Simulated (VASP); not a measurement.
# Lattice of Sn2Pt across functionals and dispersion corrections

How close do the usual functionals, with and without dispersion, come to the cell of Sn2Pt? The levels: PBEsol, LDA, PBE, r2SCAN and PBEsol + D3(BJ). The start is a cell from a database of measured crystal structures.

Method: PBEsol; plane waves and PAW (Sn_d, Pt), in the first sound run; inputs show where later runs differ, in VASP 6.6.1.

## Step 1: Set-up

Before any relaxation, the start is as follows. The structure is cubic, space group Fm-3m (No. 225). Conventional cell: a = 6.439 Å, b = 6.439 Å, c = 6.439 Å, α = 90.00°, β = 90.00°, γ = 90.00°. Sn has 4 Pt at 2.79 Å nearest. Nearest to Pt lie 8 Sn at 2.79 Å. Farther neighbours are not listed.

## Step 2: Relaxation with PBEsol

The start need not lie at this functional's minimum. ISIF = 3 frees volume, shape and positions, and EDIFFG sets the threshold on forces and stress at which the search stops. PBEsol restores the gradient expansion of exchange and is tuned for the cells of solids.

Input file INCAR:

```
SYSTEM = Sn2Pt
PREC = Accurate
ENCUT = 520
EDIFF = 1E-06
NELM = 100
ISMEAR = -1
SIGMA = 0.05
LREAL = .FALSE.
ALGO = Normal
GGA = PS
NBANDS = 25
LASPH = .TRUE.
LORBIT = 11
LWAVE = .FALSE.
LCHARG = .FALSE.
KPAR = 2
IBRION = 2
NSW = 60
ISIF = 3
EDIFFG = -0.01
```

Input file POSCAR:

```
Sn2Pt
1.0
    0.0000000000      3.2195000000      3.2195000000
    3.2195000000      0.0000000000      3.2195000000
    3.2195000000      3.2195000000      0.0000000000
Sn Pt
2 1
Direct
    0.2500000000      0.2500000000      0.2500000000
    0.7500000000      0.7500000000      0.7500000000
    0.0000000000      0.0000000000      0.0000000000
```

Input file KPOINTS:

```
Automatic mesh
0
Gamma
6 6 6
0 0 0
```

Potentials, in the order of the species: Sn_d and Pt (PBE family, release 64).

Launch:

```bash
$ mpirun -np 2 vasp_std
```

Log:

```text
[banner, memory and clock lines left out]
running    2 mpi-ranks, on    1 nodes
 distrk:  each k-point on    1 cores,    2 groups
 distr:  one band on    1 cores,    1 groups

 POSCAR found type information on POSCAR SnPt
 POSCAR found :  2 types and       3 ions
|                                                                             |
|               ----> ADVICE to this user running VASP <----                  |
|                                                                             |
|     You enforced a specific xc type in the INCAR file but a different       |
|     [... a line on the potential file left out ...]
|     I HOPE YOU KNOW WHAT YOU ARE DOING!                                     |
|                                                                             |

 LDA part: xc-table for (Slater+PW92), standard interpolation
 POSCAR, INCAR and KPOINTS ok, starting setup
 FFT: planning ... GRIDC
 FFT: planning ... GRID_SOFT
 FFT: planning ... GRID
 WAVECAR not read
 entering main loop
       N       E                     dE             d eps       ncg     rms          rms(c)
DAV:   1     0.338922292762E+03    0.33892E+03   -0.19397E+04   816   0.227E+03
DAV:   2     0.203894788515E+02   -0.31853E+03   -0.31187E+03   800   0.520E+02
DAV:   3    -0.162038908920E+02   -0.36593E+02   -0.36076E+02   950   0.159E+02
DAV:   4    -0.173268560749E+02   -0.11230E+01   -0.11179E+01   947   0.304E+01
DAV:   5    -0.173620819992E+02   -0.35226E-01   -0.35223E-01  1131   0.516E+00    0.825E+00
DAV:   6    -0.169785667807E+02    0.38352E+00   -0.18325E+00   848   0.888E+00    0.374E+00
DAV:   7    -0.168699628423E+02    0.10860E+00   -0.26458E-01   992   0.481E+00    0.235E+00
DAV:   8    -0.168323177598E+02    0.37645E-01   -0.82220E-02   949   0.235E+00    0.319E-01
DAV:   9    -0.168318662630E+02    0.45150E-03   -0.40858E-03   939   0.733E-01    0.206E-01
DAV:  10    -0.168319758933E+02   -0.10963E-03   -0.10785E-03   960   0.377E-01    0.355E-02
DAV:  11    -0.168320097397E+02   -0.33846E-04   -0.75285E-05   869   0.641E-02    0.113E-02
DAV:  12    -0.168320169223E+02   -0.71826E-05   -0.22123E-05   906   0.480E-02    0.912E-03
DAV:  13    -0.168320170934E+02   -0.17110E-06   -0.18019E-06   760   0.869E-03
   1 F= -.16832017E+02 E0= -.16819218E+02  d E =-.168320E+02
 curvature:   0.00 expect dE= 0.000E+00 dE for cont linesearch  0.000E+00
 trial: gam= 0.00000 g(F)=  0.616E-47 g(S)=  0.550E-02 ort = 0.000E+00 (trialstep = 0.100E+01)
 search vector abs. value=  0.550E-02
 bond charge predicted
       N       E                     dE             d eps       ncg     rms          rms(c)
DAV:   1    -0.169531796101E+02   -0.12116E+00   -0.23020E+00   953   0.211E+01    0.206E+00
DAV:   2    -0.168546851290E+02    0.98494E-01   -0.33498E-01   880   0.604E+00    0.934E-01
DAV:   3    -0.168376674740E+02    0.17018E-01   -0.39377E-02  1027   0.238E+00    0.419E-01
DAV:   4    -0.168324624270E+02    0.52050E-02   -0.14769E-02  1061   0.159E+00    0.850E-02
DAV:   5    -0.168321661192E+02    0.29631E-03   -0.81341E-04   928   0.321E-01    0.395E-02
DAV:   6    -0.168321216797E+02    0.44440E-04   -0.48827E-05  1043   0.540E-02    0.153E-02
DAV:   7    -0.168321169293E+02    0.47504E-05   -0.54795E-06   960   0.197E-02    0.337E-03
DAV:   8    -0.168321166725E+02    0.25679E-06   -0.55491E-07   459   0.670E-03
   2 F= -.16832117E+02 E0= -.16820071E+02  d E =-.995791E-04
 trial-energy change:   -0.000100  1 .order   -0.000133   -0.005498    0.005232
 step:   0.5077(harm=  0.5124)  dis= 0.00000  next Energy=   -16.833409 (dE=-0.139E-02)
 bond charge predicted
       N       E                     dE             d eps       ncg     rms          rms(c)
DAV:   1    -0.168632406370E+02   -0.31124E-01   -0.54818E-01   936   0.100E+01    0.104E+00
DAV:   2    -0.168395130705E+02    0.23728E-01   -0.89812E-02   872   0.304E+00    0.488E-01
DAV:   3    -0.168347528191E+02    0.47603E-02   -0.11330E-02   986   0.123E+00    0.206E-01
DAV:   4    -0.168334815356E+02    0.12713E-02   -0.38355E-03  1058   0.821E-01    0.378E-02
DAV:   5    -0.168334229678E+02    0.58568E-04   -0.24684E-04   935   0.177E-01    0.245E-02
DAV:   6    -0.168334141370E+02    0.88309E-05   -0.24076E-05   945   0.380E-02    0.772E-03
DAV:   7    -0.168334143451E+02   -0.20814E-06   -0.13642E-06   581   0.918E-03
   3 F= -.16833414E+02 E0= -.16820940E+02  d E =-.139725E-02
 curvature:  -0.26 expect dE=-0.781E-06 dE for cont linesearch -0.781E-06
 trial: gam=-0.02300 g(F)=  0.142E-47 g(S)=  0.305E-05 ort = 0.129E-03 (trialstep = 0.902E+00)
 search vector abs. value=  0.179E-08
 reached required accuracy - stopping structural energy minimisation
```

It took 54 s on 2 MPI ranks of AMD EPYC 7R43, shared host; peak memory 0.36 GiB; 95 s of CPU time.

The logs omit lines about the potential files and the build; timing stands in the text.

Parts of OUTCAR (step 2):

```text
ion  position               nearest neighbor table
   1  0.250  0.250  0.250-   3 2.79   3 2.79   3 2.79   3 2.79   2 3.22   2 3.22   2 3.22   2 3.22
                             2 3.22   2 3.22
   2  0.750  0.750  0.750-   3 2.79   3 2.79   3 2.79   3 2.79   1 3.22   1 3.22   1 3.22   1 3.22
                             1 3.22   1 3.22
   3  0.000  0.000  0.000-   2 2.79   2 2.79   2 2.79   1 2.79   2 2.79   1 2.79   1 2.79   1 2.79

  LATTYP: Found a face centered cubic cell.
 ALAT       =     6.4390000000

 Subroutine GETGRP returns: Found 48 space group operations
 (whereof 48 operations were pure point group operations)

The static configuration has the point symmetry O_h .

 Found     16 irreducible k-points:

   k-points           NKPTS =     16   k-points in BZ     NKDIM =     16   number of bands    NBANDS=     25

   dimension x,y,z NGX =    36 NGY =   36 NGZ =   36
   dimension x,y,z NGXF=    72 NGYF=   72 NGZF=   72

   ENCUT  =  520.0 eV  38.22 Ry    6.18 a.u.   8.47  8.47  8.47*2*pi/ulx,y,z

   NELECT =      38.0000    total number of electrons

 k-points in reciprocal lattice and weights: Automatic mesh
   0.00000000  0.00000000  0.00000000       0.005
   0.16666667  0.00000000  0.00000000       0.037
   0.33333333  0.00000000  0.00000000       0.037
   0.50000000  0.00000000  0.00000000       0.019
   0.16666667  0.16666667  0.00000000       0.028
   0.33333333  0.16666667  0.00000000       0.111
   0.50000000  0.16666667  0.00000000       0.111
  -0.33333333  0.16666667  0.00000000       0.111
  -0.16666667  0.16666667  0.00000000       0.056
[...]
-0.33333333  0.33333333  0.16666667       0.111
  -0.33333333  0.50000000  0.16666667       0.056

 average (electrostatic) potential at core
       1 -97.7991       2 -97.7991       3 -65.1339

 E-fermi :   9.1669

 k-point     1 :       0.0000    0.0000    0.0000
  band No.  band energies     occupation
    ...
     13       3.9941      2.00000
     14       3.9941      2.00000
     15       5.6498      2.00000
     16       5.6498      2.00000
     17       6.2694      2.00000
     18      11.6084      0.00000
     19      11.6084      0.00000
     20      11.6084      0.00000
     21      11.9391      0.00000
     22      11.9391      0.00000
    ...

 k-point     2 :       0.1667    0.0000    0.0000
  band No.  band energies     occupation
    ...
     14       4.1284      2.00000
     15       5.5864      2.00000
     16       5.5864      2.00000
     17       7.0448      2.00000
     18       8.9980      1.93406
     19      10.4288      0.00000
     20      10.4288      0.00000
     21      11.9059      0.00000
     22      12.2739      0.00000
     23      12.2739      0.00000
    ...

 k-point     3 :       0.3333    0.0000    0.0000
  band No.  band energies     occupation
    ...
     16       5.5764      2.00000
     17       5.9993      2.00000
     18       9.0939      1.62309
     19       9.1748      0.92110
     20       9.1748      0.92110
     21      10.9046      0.00000
     22      12.0701      0.00000
     23      12.0701      0.00000
     24      14.5612      0.00000
     25      15.8416      0.00000

  Total        0.0079505      0.0079505      0.0079505     -0.0000000      0.0000000      0.0000000
  in kB        0.1892874      0.1892874      0.1892874     -0.0000000      0.0000000      0.0000000
  external PRESSURE =       0.1892874 kB  Pullay stress =       0.0000000 kB

  energy-cutoff  :      520.00
  volume of cell :       67.29
      direct lattice vectors                 reciprocal lattice vectors
     0.000000000  3.228374029  3.228374029    -0.154876726  0.154876726  0.154876726
     3.228374029 -0.000000000  3.228374029     0.154876726 -0.154876726  0.154876726
     3.228374029  3.228374029 -0.000000000     0.154876726  0.154876726 -0.154876726

 POSITION                                       TOTAL-FORCE (eV/Angst)
 -----------------------------------------------------------------------------------
      1.61419      1.61419      1.61419         0.000000      0.000000      0.000000
      4.84256      4.84256      4.84256        -0.000000     -0.000000     -0.000000
      0.00000      0.00000      0.00000         0.000000      0.000000     -0.000000
 -----------------------------------------------------------------------------------
    total drift:                                0.000000      0.000000      0.000000

  FREE ENERGIE OF THE ION-ELECTRON SYSTEM (eV)
  ---------------------------------------------------
  free  energy   TOTEN  =       -16.8334143451 eV

  energy  without entropy=      -16.8084655545  energy(sigma->0) =      -16.82093995

 reached required accuracy - stopping structural energy minimisation

 total charge
# of ion       s       p       d       tot
------------------------------------------
    1        1.173   1.066  10.036  12.275
    2        1.173   1.066  10.036  12.275
    3        0.690   0.598   8.125   9.413
--------------------------------------------------
tot          3.035   2.731  28.196  33.962

[... 3 further parts left out ...]
```

The k-mesh is coarse for a metal. The PAW data sets were made with PBE, which is usual practice but a small mismatch for other functionals. The run keeps the 48 symmetry operations of its start, so it cannot find a distortion of lower symmetry.

Relaxation path:

```tsv
step	energy less that of the first step (eV)	largest force (eV/Å)	pressure (GPa)	volume (Å³)
1	0.0000	0.0000	0.81	66.74
2	-0.0001	0.0000	-0.76	67.83
3	-0.0014	0.0000	0.02	67.29
```

```tsv
conventional cell, symmetrised	before	after	change
a (Å)	6.439	6.457	+0.3 %
b (Å)	6.439	6.457	+0.3 %
c (Å)	6.439	6.457	+0.3 %
volume (Å³/atom)	22.25	22.43	+0.8 %
```

Final coordinates:

```xyz
3
Lattice="0.0000 3.2284 3.2284 3.2284 0.0000 3.2284 3.2284 3.2284 0.0000" Properties=species:S:1:pos:R:3 pbc="T T T"
Sn    1.6142    1.6142    1.6142
Sn    4.8426    4.8426    4.8426
Pt    0.0000    0.0000    0.0000
```

This step gave:

| Quantity | Value |
| --- | --- |
| electrons | 38 |
| bands | 25 |
| irreducible k-points | 16 |
| symmetry operations | 48 |
| free energy (TOTEN) | -16.83 eV |
| energy at zero smearing | -16.82 eV |
| Fermi energy | 9.167 eV |
| pressure | 0.01893 GPa |
| metallic | yes |
| SCF cycles over all ionic steps | 28 |

It ends with forces that vanish by symmetry and a pressure of 0.02 GPa. The volume lies +0.8 % from that of the database's start. The conventional cell has a = 6.457 Å.

(Part 1 of 3 ends here.)

[Lines on the potential files, build, host, timing and source positions are cut from VASP's logs without a mark.]

[Logs are printed without paths, hosts, clocks, repeated set-up lines and the standing remarks that a program may print on its own settings, such as how far it seeks lower states.]

[Hosts, paths, dates, database ids (printed as entryN), source tags and the programs' standing remarks are cut or masked in the printed files.]

[A measured line is paired with the nearest computed mode of its activity, which favours agreement.]

[In band tables of VASP the shares of atoms and orbitals are scaled to a sum of 1 inside the atoms' spheres.]
